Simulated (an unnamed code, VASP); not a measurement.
# CsFeO2: VASP beside the unnamed code, part 3 of 4

Aim: how closely do two programs agree when they are given the same cell, functional and k mesh?  The cell is taken from a series of runs on this material, whose earlier steps may have relaxed or scaled it; both programs get it as it stands.

VASP 6.6.1 and the unnamed code.

So far: Starting point; the unnamed code: electric field gradients, PBE, DFT+U; VASP: electric field gradients, PBE, DFT+U.

### 3. VASP: electric field gradients, PBE, DFT+U (continued)

Level of this step: PBE, DFT+U (Fe d 5.5 eV), spin-polarised from a ferromagnetic start; plane waves and PAW (Cs_sv, Fe, O) (VASP).

Numbers of over 12 decimals in the logs are rounded to 6 here.

Parts of OUTCAR (step 3):

```text
ion  position               nearest neighbor table
   1  0.500  0.500  0.500-
   2  0.750  0.750  0.750-
   3  0.000  0.000  0.000-   5 1.86   6 1.86   7 1.86   8 1.86
   4  0.250  0.250  0.250-   5 1.86   6 1.86   7 1.86   8 1.86
   5  0.125  0.125  0.125-   3 1.86   4 1.86
   6  0.125  0.125  0.625-   3 1.86   4 1.86
   7  0.125  0.625  0.125-   3 1.86   4 1.86
   8  0.625  0.125  0.125-   3 1.86   4 1.86

  LATTYP: Found a face centered cubic cell.
 ALAT       =     8.6012503534

 Subroutine GETGRP returns: Found 48 space group operations
 (whereof 24 operations were pure point group operations)

The static configuration has the point symmetry T_d .
 The point group associated with its full space group is O_h .

 Found      8 irreducible k-points:

   k-points           NKPTS =      8   k-points in BZ     NKDIM =      8   number of bands    NBANDS=     47

   dimension x,y,z NGX =    48 NGY =   48 NGZ =   48
   dimension x,y,z NGXF=    96 NGYF=   96 NGZF=   96

   ENCUT  =  520.0 eV  38.22 Ry    6.18 a.u.  11.31 11.31 11.31*2*pi/ulx,y,z

   NELECT =      58.0000    total number of electrons

 k-points in reciprocal lattice and weights: Automatic mesh
   0.00000000  0.00000000  0.00000000       0.016
   0.25000000  0.00000000  0.00000000       0.125
   0.50000000  0.00000000  0.00000000       0.062
   0.25000000  0.25000000  0.00000000       0.094
   0.50000000  0.25000000  0.00000000       0.375
  -0.25000000  0.25000000  0.00000000       0.188
   0.50000000  0.50000000  0.00000000       0.047
  -0.25000000  0.50000000  0.25000000       0.094

atom =   3  type =  2  l = 2

 onsite density matrix

spin component  1

  1.0442 -0.0000 -0.0000  0.0000  0.0000
 -0.0000  1.0442 -0.0000  0.0000  0.0000
 -0.0000 -0.0000  0.9982 -0.0000 -0.0000
  0.0000  0.0000 -0.0000  1.0442 -0.0000
  0.0000  0.0000 -0.0000 -0.0000  0.9982

spin component  2

  0.2050  0.0000  0.0000  0.0000  0.0000
  0.0000  0.2050  0.0000 -0.0000 -0.0000
  0.0000  0.0000  0.1103  0.0000  0.0000
  0.0000 -0.0000  0.0000  0.2050  0.0000
  0.0000 -0.0000  0.0000  0.0000  0.1103

 occupancies and eigenvectors

  o =  0.1103  v =  0.0000  0.0000  0.0000  0.0000  0.0000  0.0000 -0.0000  1.0000 -0.0000 -0.0030      0.0000  0.0000  0.0000  0.0000  0.0000  0.0000  0.0000  0.0000  0.0000  0.0000
  o =  0.1103  v =  0.0000  0.0000  0.0000  0.0000  0.0000  0.0000  0.0000  0.0030  0.0000  1.0000      0.0000  0.0000  0.0000  0.0000  0.0000  0.0000  0.0000  0.0000  0.0000  0.0000
  o =  0.2050  v =  0.0000  0.0000  0.0000  0.0000  0.0000  0.0000  0.0026  0.0000 -1.0000  0.0000      0.0000  0.0000  0.0000  0.0000  0.0000  0.0000  0.0000  0.0000  0.0000  0.0000
  o =  0.2050  v =  0.0000  0.0000  0.0000  0.0000  0.0000  1.0000  0.0000  0.0000  0.0000  0.0000      0.0000  0.0000  0.0000  0.0000  0.0000  0.0000  0.0000  0.0000  0.0000  0.0000
  o =  0.2050  v =  0.0000  0.0000  0.0000  0.0000  0.0000  0.0000  1.0000  0.0000  0.0026  0.0000      0.0000  0.0000  0.0000  0.0000  0.0000  0.0000  0.0000  0.0000  0.0000  0.0000
  o =  0.9982  v =  0.0000  0.0000  0.0112  0.0000  0.9999  0.0000  0.0000  0.0000  0.0000  0.0000      0.0000  0.0000  0.0000  0.0000  0.0000  0.0000  0.0000  0.0000  0.0000  0.0000
  o =  0.9982  v =  0.0000 -0.0000  0.9999 -0.0000 -0.0112  0.0000  0.0000  0.0000  0.0000  0.0000      0.0000  0.0000  0.0000  0.0000  0.0000  0.0000  0.0000  0.0000  0.0000  0.0000
  o =  1.0442  v =  0.0000 -0.9910 -0.0000  0.1342  0.0000  0.0000  0.0000  0.0000  0.0000  0.0000      0.0000  0.0000  0.0000  0.0000  0.0000  0.0000  0.0000  0.0000  0.0000  0.0000
  o =  1.0442  v =  0.0000 -0.1342 -0.0000 -0.9910  0.0000  0.0000  0.0000  0.0000  0.0000  0.0000      0.0000  0.0000  0.0000  0.0000  0.0000  0.0000  0.0000  0.0000  0.0000  0.0000
  o =  1.0442  v =  1.0000  0.0000  0.0000  0.0000  0.0000  0.0000  0.0000  0.0000  0.0000  0.0000      0.0000  0.0000  0.0000  0.0000  0.0000  0.0000  0.0000  0.0000  0.0000  0.0000

atom =   4  type =  2  l = 2

 onsite density matrix

spin component  1

  1.0442  0.0000 -0.0000 -0.0000 -0.0000
  0.0000  1.0442 -0.0000  0.0000  0.0000
 -0.0000 -0.0000  0.9982  0.0000  0.0000
 -0.0000  0.0000  0.0000  1.0442 -0.0000
 -0.0000  0.0000  0.0000 -0.0000  0.9982

spin component  2

  0.2050 -0.0000  0.0000  0.0000  0.0000
 -0.0000  0.2050  0.0000 -0.0000 -0.0000
  0.0000  0.0000  0.1103 -0.0000 -0.0000
  0.0000 -0.0000 -0.0000  0.2050  0.0000
  0.0000 -0.0000 -0.0000  0.0000  0.1103

 occupancies and eigenvectors

  o =  0.1103  v =  0.0000  0.0000  0.0000  0.0000  0.0000  0.0000 -0.0000  0.0401 -0.0000  0.9992      0.0000  0.0000  0.0000  0.0000  0.0000  0.0000  0.0000  0.0000  0.0000  0.0000
  o =  0.1103  v =  0.0000  0.0000  0.0000  0.0000  0.0000  0.0000  0.0000  0.9992  0.0000 -0.0401      0.0000  0.0000  0.0000  0.0000  0.0000  0.0000  0.0000  0.0000  0.0000  0.0000
[...]
o =  1.0442  v =  0.0000  0.0994  0.0000  0.9951  0.0000  0.0000  0.0000  0.0000  0.0000  0.0000      0.0000  0.0000  0.0000  0.0000  0.0000  0.0000  0.0000  0.0000  0.0000  0.0000
  o =  1.0442  v =  0.0000  0.9951 -0.0000 -0.0994  0.0000  0.0000  0.0000  0.0000  0.0000  0.0000      0.0000  0.0000  0.0000  0.0000  0.0000  0.0000  0.0000  0.0000  0.0000  0.0000
  o =  1.0442  v =  1.0000  0.0000  0.0000  0.0000  0.0000  0.0000  0.0000  0.0000  0.0000  0.0000      0.0000  0.0000  0.0000  0.0000  0.0000  0.0000  0.0000  0.0000  0.0000  0.0000

 average (electrostatic) potential at core
       1 -49.4486       2 -49.4486       3 -49.0722       4 -49.0722       5 -72.0700
       6 -72.0700       7 -72.0700       8 -72.0700

 E-fermi :   2.0352

 spin component 1
 k-point     1 :       0.0000    0.0000    0.0000
  band No.  band energies     occupation
    ...
     30       0.7091      1.00000
     31       0.7091      1.00000
     32       1.7670      1.00000
     33       1.7670      1.00000
     34       1.7670      1.00000
     35       4.5933      0.00000
     36       6.8109      0.00000
     37       6.8109      0.00000
     38       6.8109      0.00000
     39       7.3258      0.00000
    ...

 k-point     2 :       0.2500    0.0000    0.0000
  band No.  band energies     occupation
    ...
     30       0.6087      1.00000
     31       0.7126      1.00000
     32       1.0517      1.00000
     33       1.6589      1.00000
     34       1.6589      1.00000
     35       5.4508      0.00000
     36       6.6064      0.00000
     37       6.6064      0.00000
     38       6.9648      0.00000
     39       7.6549      0.00000
    ...

 k-point     3 :       0.5000    0.0000    0.0000
  band No.  band energies     occupation
    ...
     30       0.6002      1.00000
     31       0.6002      1.00000
     32       0.7161      1.00000
     33       1.5578      1.00000
     34       1.5578      1.00000
     35       6.1444      0.00000
     36       6.5612      0.00000
     37       6.8932      0.00000
     38       6.8932      0.00000
     39       7.1223      0.00000
    ...

 k-point     4 :       0.2500    0.2500    0.0000
  band No.  band energies     occupation
    ...
     30       0.5456      1.00000
     31       0.6531      1.00000
     32       1.1124      1.00000
     33       1.5197      1.00000
     34       1.5197      1.00000
     35       5.7194      0.00000
     36       5.9511      0.00000
     37       7.0889      0.00000
     38       7.0889      0.00000
     39       7.5283      0.00000
    ...

 k-point     5 :       0.5000    0.2500    0.0000
  band No.  band energies     occupation
    ...
     30       0.5463      1.00000
     31       0.6545      1.00000
     32       0.6799      1.00000
     33       1.2954      1.00000
     34       1.4221      1.00000
     35       6.0124      0.00000
     36       6.2332      0.00000
     37       6.8851      0.00000
     38       6.8917      0.00000
     39       7.3290      0.00000
    ...

 k-point     6 :      -0.2500    0.2500    0.0000
  band No.  band energies     occupation
    ...
     30       0.6180      1.00000
     31       0.6910      1.00000
     32       0.8025      1.00000
     33       1.2820      1.00000
     34       1.5519      1.00000
     35       6.0638      0.00000
     36       6.4232      0.00000
     37       6.7001      0.00000
     38       6.7739      0.00000
     39       7.0198      0.00000
    ...

  Total        1.6540789      1.6540789      1.6540789     -0.0000000      0.0000000     -0.0000000
  in kB       16.6587349     16.6587349     16.6587349     -0.0000000      0.0000000     -0.0000000
  external PRESSURE =      16.6587349 kB  Pullay stress =       0.0000000 kB

  energy-cutoff  :      520.00
  volume of cell :      159.08
      direct lattice vectors                 reciprocal lattice vectors
     0.000000000  4.300625177  4.300625177    -0.116262166  0.116262166  0.116262166
     4.300625177  0.000000000  4.300625177     0.116262166 -0.116262166  0.116262166
     4.300625177  4.300625177  0.000000000     0.116262166  0.116262166 -0.116262166

 POSITION                                       TOTAL-FORCE (eV/Angst)
 -----------------------------------------------------------------------------------
      4.30063      4.30063      4.30063        -0.000000     -0.000000     -0.000000
      6.45094      6.45094      6.45094         0.000000      0.000000      0.000000
      0.00000      0.00000      0.00000         0.000000      0.000000      0.000000
      2.15031      2.15031      2.15031        -0.000000     -0.000000     -0.000000
      1.07516      1.07516      1.07516         0.000000     -0.000000      0.000000
      3.22547      3.22547      1.07516         0.000000     -0.000000      0.000000
      3.22547      1.07516      3.22547         0.000000     -0.000000      0.000000
      1.07516      3.22547      3.22547         0.000000     -0.000000      0.000000
 -----------------------------------------------------------------------------------
    total drift:                                0.000000      0.000000      0.000000

  FREE ENERGIE OF THE ION-ELECTRON SYSTEM (eV)
  ---------------------------------------------------
  free  energy   TOTEN  =       -44.2243154370 eV

  energy  without entropy=      -44.2243154370  energy(sigma->0) =      -44.22431544

 Electric field gradients after diagonalization (V/A^2)
 (convention: |V_zz| > |V_xx| > |V_yy|)
----------------------------------------------------------------------
 ion       V_xx      V_yy      V_zz     asymmetry (V_yy - V_xx)/ V_zz
----------------------------------------------------------------------
   1      -0.000    -0.000     0.001       0.000
   2      -0.000    -0.000     0.001       0.000
   3       0.001     0.001    -0.002       0.000
   4       0.001     0.001    -0.002       0.000
   5     -14.011   -14.011    28.021       0.000
   6     -14.017   -14.010    28.028       0.000
   7     -14.017   -14.010    28.028       0.000
   8     -14.017   -14.010    28.028       0.000
----------------------------------------------------------------------

 total charge
# of ion       s       p       d       tot
------------------------------------------
    1        1.833   4.707   0.032   6.572
    2        1.833   4.707   0.032   6.572
    3        0.442   0.661   5.930   7.033
    4        0.442   0.661   5.930   7.033
    5        1.554   3.458   0.000   5.012
    6        1.554   3.458   0.000   5.012
    7        1.554   3.458   0.000   5.012
    8        1.554   3.458   0.000   5.012
--------------------------------------------------
tot         10.767  24.569  11.925  47.261

 magnetization (x)
# of ion       s       p       d       tot
------------------------------------------
    1        0.000   0.000  -0.001  -0.000
    2        0.000   0.000  -0.001  -0.000
    3        0.032   0.084   4.283   4.398
    4        0.032   0.084   4.283   4.398
    5        0.013   0.252   0.000   0.265
    6        0.013   0.252   0.000   0.265
    7        0.013   0.252   0.000   0.265
    8        0.013   0.252   0.000   0.265
--------------------------------------------------
tot          0.115   1.177   8.563   9.855

[... 6 further parts left out ...]
```

The run ends at a pressure of 1.67 GPa.

### 4. Comparison

Known differences besides the PAW data sets themselves: VASP starts from the moments at which the unnamed code ended; U acts on the PAW sphere in VASP and on atomic orbitals in the unnamed code, so only states and trends compare; the data sets hold 74 valence electrons in the unnamed code (default PAW (the set named soft_2) files) and 58 in VASP; the cutoff is 420 eV in the unnamed code and 520 eV in VASP; the unnamed code adds the response of the frozen cores to the gradients, VASP leaves it out; site moments are counted in spheres of each program's own size. Total energies have different zeros and are not compared.

The two programs side by side:

```csv
quantity,unnamed code,VASP,difference
gap on the k mesh (eV),1.718,2.001,-0.283
total moment (μB),10.00,10.00,0.00
moment on Fe4 (μB),3.79,4.40,-0.61
moment on Fe3 (μB),3.79,4.40,-0.61
moment on O6 (μB),0.29,0.27,+0.02
moment on O5 (μB),0.29,0.27,+0.02
moment on O7 (μB),0.29,0.27,+0.02
moment on O8 (μB),0.29,0.27,+0.02
Vzz at O5 (V/Å²),37.3,28.0,+9.3
Vzz at O6 (V/Å²),37.3,28.0,+9.3
Vzz at O7 (V/Å²),37.3,28.0,+9.3
Vzz at O8 (V/Å²),37.3,28.0,+9.3
```

### 5. Looking for the cause

How far does this hang on the set-up? Further runs change one program's set-up at a time, as the table lists.

```
                                                                       run  difference in moment on Fe4 (μB)
                                                                  as above                             -0.61
VASP with the data sets Cs_sv_GW, Fe_sv_GW and O_GW and a cutoff of 670 eV                             -0.47
         VASP with the data sets Cs_sv, Fe and O_h and a cutoff of 1230 eV                             -0.61
```

### 6. The unnamed code: electric field gradients, LDA

Field gradients test the density near the nuclei, where the PAW reconstruction matters most.

The cell is taken from a series of runs on this material, whose earlier steps may have relaxed or scaled it; both programs get it as it stands.

input.yaml

```yaml
crystal:
  lattice:
    - [0.0, 4.3006251767, 4.3006251767]
    - [4.3006251767, 0.0, 4.3006251767]
    - [4.3006251767, 4.3006251767, 0.0]
  atoms:
    - { symbol: Cs, position: [0.5, 0.5, 0.5] }
    - { symbol: Cs, position: [0.75, 0.75, 0.75] }
    - { symbol: Fe, position: [0.0, 0.0, 0.0], spin: 5.0 }
    - { symbol: Fe, position: [0.25, 0.25, 0.25], spin: 5.0 }
    - { symbol: O, position: [0.125, 0.125, 0.125] }
    - { symbol: O, position: [0.125, 0.125, 0.625] }
    - { symbol: O, position: [0.125, 0.625, 0.125] }
    - { symbol: O, position: [0.625, 0.125, 0.125] }
magnetization:
  spin_polarized: true
kpoints:
  mp_grid: { grid: [4, 4, 4] }
scf:
  lower_state_search: "off"
  occupations: { method: fermi_dirac, width: 0.01 }
hamiltonian:
  xc: lda
output:
  efg:
    contact_densities: true
    quadrupole_moments_barn: { Cs: -0.00343, O: -0.02558 }
  forces: true
  eigenstates:
    nscf_kmesh: { grid: [4, 4, 4] }
    top_band: c77
    magnetocrystalline_anisotropy:
      directions:
        - [1, 0, 0]
        - [0, 1, 0]
        - [0, 0, 1]
        - [1, 1, 0]
        - [1, 0, 1]
        - [0, 1, 1]
        - [1, 1, 1]
```

The run is started by

```bash
$ dft run input.yaml --threads 2 --pin off --max-ram 5120MiB --backend cpu --events-out ev --progress --plain --runs-dir out
```

The log of the run:

```text
[...]
Crystal: 8 atoms, lattice volume = 159.083 Å³
Basis set: ecut = 420 eV, 3119 PW (Γ)
Bands: 51, of which v1, the nominal top of the filled ones, is band 37 counted from 1 (36 counted from 0)
Symmetry: 48 space group operations
[...]
k-points: 8 of 64
[...]
Starting moments: Σ|m| = 10 μB on 2 of 8 sites
[...]
k-point 0 ↑: bands = [... 33 lower, 4.5027, 4.8854, 4.8854, 4.8854, 6.4148, 6.4148, 7.9472, 7.9472, ... 10 higher]
  k-point 1 ↑: bands = [... 33 lower, 4.8893, 5.0031, 5.3945, 5.3945, 6.3723, 6.3723, 7.2671, 7.8038, ... 10 higher]
  k-point 2 ↑: bands = [... 33 lower, 4.8932, 5.8723, 5.8723, 5.9577, 6.1932, 6.2108, 6.2108, 7.6609, ... 10 higher]
  k-point 7 ↓: bands = [... 33 lower, 7.8055, 8.2427, 8.2427, 8.6736, 8.6736, 9.0386, 9.0386, 9.5720, ... 10 higher]
[key lines of the parts left out:]
SCF converged after 17 iterations
Magnetization: 8.3973 μB (41.1986 up, 32.8014 down)
Free energy (F): -22070.535744 eV
Fermi energy:    7.493501 eV
```

Run time: 29 s. Hardware: 2 threads of Arm Neoverse V2, shared host; peak memory 0.59 GiB.

(Continued in part 4 of 4.)

[Lines on the potential files, build, host, timing and source positions are cut from VASP's logs without a mark.]

[Logs are printed without paths, hosts, clocks, repeated set-up lines and the standing remarks that a program may print on its own settings, such as how far it seeks lower states.]

[Hosts, paths, dates, database ids (printed as entryN), source tags and the programs' standing remarks are cut or masked in the printed files.]
